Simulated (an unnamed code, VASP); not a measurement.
# BePd: VASP beside the unnamed code

Wanted: the spread between two codes on one cell, functional and k mesh. The cell is taken from a series of runs on this material, whose earlier steps may have relaxed, scaled, displaced or heated it; both programs get it as it stands.

Calculated with the unnamed code; plane waves, with VASP 6.6.1 beside it; PBEsol.

### 1. The starting structure

The structure is cubic, space group Pm-3m (No. 221). The conventional cell has a = 2.769 Å, b = 2.769 Å, c = 2.769 Å, α = 90.00°, β = 90.00°, γ = 90.00°. Nearest to Be lie 8 Pd at 2.40 Å. Nearest to Pd lie 8 Be at 2.40 Å. Farther neighbours are not listed.

As a file:

```cif
data_structure
_symmetry_space_group_name_H-M 'Pm-3m'
_symmetry_Int_Tables_number 221
_cell_length_a 2.7692
_cell_length_b 2.7692
_cell_length_c 2.7692
_cell_angle_alpha 90.000
_cell_angle_beta 90.000
_cell_angle_gamma 90.000
_cell_volume 21.23
loop_
_atom_site_label
_atom_site_type_symbol
_atom_site_symmetry_multiplicity
_atom_site_Wyckoff_symbol
_atom_site_fract_x
_atom_site_fract_y
_atom_site_fract_z
_atom_site_occupancy
Be1 Be 1 a 0.00000 0.00000 0.00000 1
Pd1 Pd 1 b 0.50000 0.50000 0.50000 1
```

### 2. The unnamed code: zone-centre phonons, PBEsol

The unnamed code runs on its PAW soft_1 files.

Second derivatives magnify differences that forces hide, and they need a tight electronic threshold.

Contents of input.yaml:

```yaml
crystal:
  lattice:
    - [2.7691646792, 0.0, 0.0]
    - [0.0, 2.7691646792, 0.0]
    - [0.0, 0.0, 2.7691646792]
  atoms:
    - { symbol: Be, position: [0.0, 0.0, 0.0] }
    - { symbol: Pd, position: [0.5, 0.5, 0.5] }
kpoints:
  mp_grid: { grid: [16, 16, 16] }
hamiltonian:
  xc: pbesol
  pseudopotentials: { kind: paw, paw: { folder: soft_1 }, xc_functional: pbe }
scf:
  occupations: { method: methfessel_paxton, width: 0.2 }
output:
  eigenvalues: true
phonons:
  method: dfpt
  qmesh: [4, 4, 4]
  temperatures: { t_max: 1000, t_step: 50 }
  qpath:
    path:
      - [[0.0, 0.0, 0.0], [0.0, 0.5, 0.0], [0.5, 0.5, 0.0], [0.0, 0.0, 0.0], [0.5, 0.5, 0.5], [0.0, 0.5, 0.0]]
      - [[0.5, 0.5, 0.5], [0.5, 0.5, 0.0]]
    npoints: 10
```

On the command line:

```bash
$ dft run input.yaml --threads 4 --pin off --max-ram 10240MiB --backend cpu --events-out ev --progress --plain --runs-dir out
```

Numbers of over 12 decimals in the logs are rounded to 6 here.

The log of the run:

```text
Engine: dft, x86_64-unknown-linux-gnu
Pseudopotentials: kind: paw
Pseudopotential: Be, paw, valence charge 2, recommended cutoff 420 eV (normal), soft_1/Be.paw
Pseudopotential: Pd, paw, valence charge 18, recommended cutoff 420 eV (normal), soft_1/Pd.paw
Functional definition: PBEsol
  exchange = pbesol_x
  correlation = pbesol_c
Crystal: 2 atoms, lattice volume = 21.235 Å³
Basis set: ecut = 420 eV, 437 PW (Γ), exchange–correlation on 40×40×40 points (8 copies of the dense FFT grid, shifted against one another)
Bands: 14, of which v1, the nominal top of the filled ones, is band 10 counted from 1 (9 counted from 0)
Symmetry: 48 space group operations
k-points: 165 of 4096
Non-local potential: Be, projectors of the file, l = 0: 2, l = 1: 2, l = 2: 1
Non-local potential: Pd, projectors of the file, l = 0: 2, l = 1: 2, l = 2: 2, l = 3: 1
PAW form: soft (Blöchl's): semilocal exchange-correlation on the pseudo side does not see the compensation charge
PAW frozen core: Be, regenerated for the run's functional, and the local potential with it (the file was generated under x = pbe(κ = 0.804, μ = 0.219515), c = pbe(β = 0.066725))
PAW frozen core: Pd, regenerated for the run's functional, and the local potential with it (the file was generated under x = pbe(κ = 0.804, μ = 0.219515), c = pbe(β = 0.066725))
PAW one-centre angular grid: Be, 110 points (default); XC on 64 Gauss nodes
PAW one-centre angular grid: Pd, 590 points (default); XC on 64 Gauss nodes
Initial density: superposition of atomic densities (chi_scale 0.1, normalization cell, long waves kept (reshape's long-wave potential 0.00 eV rms))
Initial wavefunctions: pseudopotential atomic-orbital guess
Functional: x = pbesol(κ = 0.804, μ = 0.123457), c = pbesol(β = 0.046)
SCF iter   1: F=—  HF=-7001.875613 eV  |F-HF|=—  |Δ(HF+E_count)|=         —  Δρ=2.45e-1  dr2=1.65e1  ethr=3.10e-3  ⟨swp⟩=5.1  Hψ=11878  notcnv=0
preconditioner: auto → none  [metal: Δε(μ)=0.016 eV  Ē_g=10.019 eV  σ=0.200 eV  W_gap=0.07  n_scr=6 (ndim 8)  ℏωp=27.9 eV  f_vac=0.000  D(μ)=0.61/eV (n_scr^D=6)  sad-step TF]
SCF iter   2: F=—  HF=-6999.773254 eV  |F-HF|=—  |Δ(HF+E_count)|=    2.10e0  S|Δr|=    0.00e0  Δρ=1.51e-1  dr2=6.65e0  ethr=3.10e-3  ⟨swp⟩=2.4  Hψ=5296  notcnv=0  defer=8
SCF iter   3: F=—  HF=-6998.300654 eV  |F-HF|=—  |Δ(HF+E_count)|=    1.47e0  S|Δr|=    0.00e0  Δρ=1.33e-2  dr2=4.93e-2  ethr=3.10e-3  ⟨swp⟩=2.9  Hψ=4706  notcnv=0  defer=8
SCF iter   4: F=—  HF=-6998.290739 eV  |F-HF|=—  |Δ(HF+E_count)|=   9.91e-3  S|Δr|=    0.00e0  Δρ=1.72e-3  dr2=5.64e-4  ethr=2.47e-4  ⟨swp⟩=1.0  Hψ=3631  notcnv=0  defer=8
SCF iter   5: F=—  HF=-6998.290656 eV  |F-HF|=—  |Δ(HF+E_count)|=   8.33e-5  S|Δr|=    0.00e0  Δρ=1.92e-4  dr2=6.84e-6  ethr=2.82e-6  ⟨swp⟩=2.0  Hψ=3083  notcnv=0  defer=8
SCF iter   6: F=—  HF=-6998.290654 eV  |F-HF|=—  |Δ(HF+E_count)|=   2.01e-6  S|Δr|=    0.00e0  Δρ=1.24e-5  dr2=2.76e-8  ethr=3.42e-8  ⟨swp⟩=2.8  Hψ=3749  notcnv=0  defer=8
SCF iter   7: F=—  HF=-6998.290655 eV  |F-HF|=—  |Δ(HF+E_count)|=   1.12e-6  S|Δr|=    0.00e0  Δρ=1.82e-6  dr2=9.64e-10  ethr=1.38e-10  ⟨swp⟩=2.3  Hψ=3827  notcnv=0  defer=8
SCF iter   8: F=—  HF=-6998.290655 eV  |F-HF|=—  |Δ(HF+E_count)|=  3.73e-10  S|Δr|=    0.00e0  Δρ=2.77e-7  dr2=2.25e-11  ethr=4.82e-12  ⟨swp⟩=2.1  Hψ=2771  notcnv=0  defer=8
SCF iter   9: F=-6998.290655 eV  HF=-6998.290655 eV  |F-HF|=0.00e0  |Δ(HF+E_count)|=  9.09e-12  S|Δr|=    0.00e0  Δρ=1.40e-8  dr2=4.86e-14  ethr=1.00e-12  ⟨swp⟩=5.1  Hψ=8213  notcnv=0
SCF 1 converged in 9 iterations: F = -6998.290655 eV  dr2 = 4.86e-14
  greatest PAW one-centre occupation: 0.999 electrons in one spin orbital (limit 2), on the Pd atom at site 1 (counted from 0), in its partial waves of l = 0
Initial density: read from a saved state, or passed on in memory by an earlier SCF of this step, an earlier step, the calling program or the single point that the run made first
iter 1 solved again at ethr=2.63e-8 eV; its pass at ethr=3.10e-3 eV (dr2=5.25e-6 eV) is discarded
SCF iter   1: F=—  HF=-6998.290652 eV  |F-HF|=—  |Δ(HF+E_count)|=         —  Δρ=8.95e-8  dr2=8.82e-13  ethr=2.63e-8  ⟨swp⟩=2.6  Hψ=17915  notcnv=0
eigensolver tolerance schedule: the retry pair's looser diagonalisation over-reported the residual by 5952530.96 of it (diagonalisation noise at an unbounded share of the residual, at the tolerance the schedule requests for it); recorded, not acted on — ethr = c·dr2/N_el stays at c = 1.0e-1
preconditioner: auto → none  [metal: Δε(μ)=0.014 eV  Ē_g=11.265 eV  σ=0.200 eV  W_gap=0.06  n_scr=6 (ndim 8)  ℏωp=27.9 eV  f_vac=0.000  D(μ)=0.79/eV (n_scr^D=6)]
SCF iter   2: F=—  HF=-6998.290655 eV  |F-HF|=—  |Δ(HF+E_count)|=   2.64e-6  S|Δr|=    0.00e0  Δρ=5.36e-8  dr2=4.29e-13  ethr=1.00e-12  ⟨swp⟩=4.9  Hψ=8586  notcnv=0
SCF iter   3: F=-6998.290655 eV  HF=-6998.290655 eV  |F-HF|=9.09e-13  |Δ(HF+E_count)|=  9.09e-13  S|Δr|=    0.00e0  Δρ=3.16e-8  dr2=1.31e-13  ethr=1.00e-12  ⟨swp⟩=1.0  Hψ=5291  notcnv=0
SCF 2 converged in 3 iterations: F = -6998.290655 eV  dr2 = 1.31e-13
phonons: the bands overlap, so this run is a metal and interpolates without the dipole-dipole term. If the crystal is really an insulator or semiconductor, its LO-TO splitting is missing
NSCF: frozen V_eff on 165 k-points
NSCF: frozen V_eff on 405 k-points
DFPT response loops at q = (0, 0, 0) (fractional): preconditioner auto → Kerker (q_TF=auto, 2.701 Å⁻¹) (partly filled bands, converged f_vac=0.000); β = 1.00, the filter's whole step (`scf.mixing.beta` (0.50) is not read by the response loops under this deck's `scf.mixing.preconditioner`; to damp them name `kerker` or `kerker_dos`, under which they read `scf.mixing.beta`, and type it under 1.00, their step now; both keys bind the ground state too); Broyden in place of MSR1
NSCF: frozen V_eff on 2592 k-points
DFPT response loops at q = (0, 0, 0.25) (fractional): mixed as the last ones told, above
NSCF: frozen V_eff on 1458 k-points
DFPT response loops at q = (0, 0, -0.5) (fractional): mixed as the last ones told, above
NSCF: frozen V_eff on 4608 k-points
DFPT response loops at q = (0, 0.25, 0.25) (fractional): mixed as the last ones told, above
NSCF: frozen V_eff on 2592 k-points
DFPT response loops at q = (0, 0.25, -0.5) (fractional): mixed as the last ones told, above
NSCF: frozen V_eff on 1458 k-points
DFPT response loops at q = (0, -0.5, -0.5) (fractional): mixed as the last ones told, above
NSCF: frozen V_eff on 4352 k-points
DFPT response loops at q = (0.25, 0.25, 0.25) (fractional): mixed as the last ones told, above
NSCF: frozen V_eff on 4608 k-points
DFPT response loops at q = (0.25, 0.25, -0.5) (fractional): mixed as the last ones told, above
NSCF: frozen V_eff on 2592 k-points
DFPT response loops at q = (0.25, -0.5, -0.5) (fractional): mixed as the last ones told, above
NSCF: frozen V_eff on 810 k-points
DFPT response loops at q = (-0.5, -0.5, -0.5) (fractional): mixed as the last ones told, above
SCF converged after 9 iterations
Stability not checked: this state was not tested for a lower state beside it, because cold or Methfessel-Paxton smearing, or corrected tetrahedra, fill the levels in a way that the test cannot read (fill_not_monotonic; see scf.lower_state_search)
Free energy (F): -6998.290655 eV
Harris-Foulkes:  -6998.290655 eV  (|F-HF|=0.00e0)
Internal energy: -6998.289848 eV  (E = F + TS)
E sigma→0 (E₀):  -6998.290453 eV
Entropy (-TS):   -0.000807 eV (-0.404 meV/atom)
Fermi energy:    17.749338 eV
--- Per-component energies (eV) ---
  E_band       = -177.815279
  E_kinetic    = 470.393900
  E_local      = -2228.334634  (includes V_loc(G=0)·N_el)
  E_nonlocal   = 374.755515
  E_hartree    = 914.963254
  E_xc         = -159.717445
  E_vxc        = -197.899867  (∫ρ·V_xc dr)
  E_paw        = -3800.894937  (= ΣΔE_a)
  E_vpaw       = -426.656918  (= ΣTr[D̂ρ^β])
  E_aug_tail   = 0.000210  (compensation charges beyond the density's cutoff)
  E_ewald      = -2569.767767
  E_core_change = 0.312057  (= ΣΔE_core)
  E_smearing   = -0.000807  (= −TS)
  E_closure    = -0.000000  (closes the sum)
  Σ components = -6998.290655   (vs F -6998.290655, Δ=0.00e0)
--- Band table (eV; the first three rows and the last of 165) ---
  k-point 0: bands = [... 6 lower, 11.7548, 15.2948, 15.2948, 15.2948, 23.1598, 23.1598, 23.1598, 32.3191]
  k-point 1: bands = [... 6 lower, 11.7976, 15.2117, 15.2117, 15.3005, 22.8624, 23.3133, 23.3133, 32.1681]
  k-point 2: bands = [... 6 lower, 11.9215, 14.9875, 14.9875, 15.3170, 22.1016, 23.7489, 23.7489, 31.7556]
  k-point 164: bands = [... 6 lower, 10.9245, 16.4910, 16.4910, 22.6665, 23.4075, 23.4075, 23.4075, 24.7254]
--- Phonons (Γ-DFPT): 2 representative perturbations + reference (Σ response iterations 6) ---
  ASR residual: 4.668e-6 → 0.000e0 eV/Å²; symmetrization residual: 8.130e-8 eV/Å²
  ASR residual per site (eV/Å²): 2.67e-6 4.67e-6
  Γ frequencies (cm⁻¹): 0.00 0.00 0.00 404.65 404.65 404.65
--- Phonons (arbitrary-q DFPT): 10 irreducible q on the 4×4×4 mesh ---
  q = [0.0000, 0.0000, 0.0000] (star 1, of the zone-centre solve; hermiticity 3.25e-8, symmetrization 1.03e-12): -0.00 0.00 0.00 404.65 404.65 404.65
  q = [0.0000, 0.0000, 0.2500] (star 6, 4 solved perturbations in 4032 linear systems a pass and spin channel, the states on 1296 of 4096 k-point pairs; hermiticity 6.94e-8, symmetrization 2.56e-14): 84.81 84.81 167.50 422.11 422.11 435.43
  q = [0.0000, 0.0000, -0.5000] (star 3, 4 solved perturbations in 2268 linear systems a pass and spin channel, the states on 729 of 4096 k-point pairs; hermiticity 8.32e-8, symmetrization 4.13e-8): 114.29 114.29 232.06 441.54 441.54 490.91
  q = [0.0000, 0.2500, 0.2500] (star 12, 4 solved perturbations in 7056 linear systems a pass and spin channel, the states on 2304 of 4096 k-point pairs; hermiticity 3.26e-8, symmetrization 2.80e-14): 99.58 128.87 177.88 399.26 420.71 461.83
  q = [0.0000, 0.2500, -0.5000] (star 12, 6 solved perturbations on 1296 of 4096 k-point pairs; hermiticity 2.48e-8, symmetrization 3.83e-9): 113.78 148.31 204.44 417.28 420.76 437.72
  q = [0.0000, -0.5000, -0.5000] (star 3, 4 solved perturbations in 2268 linear systems a pass and spin channel, the states on 729 of 4096 k-point pairs; hermiticity 1.50e-9, symmetrization 5.59e-12): 114.22 167.76 167.76 386.94 402.99 402.99
  q = [0.2500, 0.2500, 0.2500] (star 8, 2 solved perturbations on 2176 of 4096 k-point pairs; hermiticity 3.84e-8, symmetrization 5.35e-13): 154.35 154.35 175.93 417.66 417.66 435.98
  q = [0.2500, 0.2500, -0.5000] (star 12, 4 solved perturbations in 7056 linear systems a pass and spin channel, the states on 2304 of 4096 k-point pairs; hermiticity 1.20e-7, symmetrization 5.26e-9): 152.07 162.55 199.98 400.46 427.48 437.97
  q = [0.2500, -0.5000, -0.5000] (star 6, 4 solved perturbations in 4032 linear systems a pass and spin channel, the states on 1296 of 4096 k-point pairs; hermiticity 6.45e-9, symmetrization 1.72e-9): 158.25 196.90 196.90 420.28 421.52 421.52
  q = [-0.5000, -0.5000, -0.5000] (star 1, 2 solved perturbations on 405 of 4096 k-point pairs; hermiticity 1.06e-10, symmetrization 5.30e-11): 196.03 196.03 196.03 439.19 439.19 439.19
  sum rule: each row above includes the acoustic sum rule's correction from the zone centre's row sums; it moved no ω² by more than (0.28 cm⁻¹)²
  mesh force constants: q→R imaginary residual 1.82e-18; ASR residual 4.668e-6 → 0.000e0 eV/Å²; symmetrization residual 5.329e-15 eV/Å²
  interpolated dispersion: 62 rows × 6 modes
  density of states and harmonic sums: on the 24×24×24 q-mesh, interpolated from the force constants of a 4×4×4 supercell (no non-analytic term)
  largest difference from the sums on the solved wave vectors: F 1.08e-2 eV, S 1.48e-5 and C_V 4.02e-6 eV/K
  zero-point energy: 0.107369 eV/cell   skipped modes (ω ≤ 0): 3   left out of the sums: 3.62e-5 of the cell's modes: C_V's classical limit lies that fraction below 3 k_B per atom; for a crystal, a wire or a layer, F and S can be off by more, and a phonons.interpolated_qmesh denser along its periods is the remedy for the sampling
```

It took 3.1 min on 4 threads of Intel Xeon Platinum 8375C at 2.90GHz (Ice Lake), shared host; peak memory 2.1 GiB.

(Continued in part 2 of 2.)

[Lines on the potential files, build, host, timing and source positions are cut from VASP's logs without a mark.]

[Logs are printed without paths, hosts, clocks, repeated set-up lines and the standing remarks that a program may print on its own settings, such as how far it seeks lower states.]

[Hosts, paths, dates, database ids (printed as entryN), source tags and the programs' standing remarks are cut or masked in the printed files.]

[VASP runs that did not converge can be left out without a line of their own.]
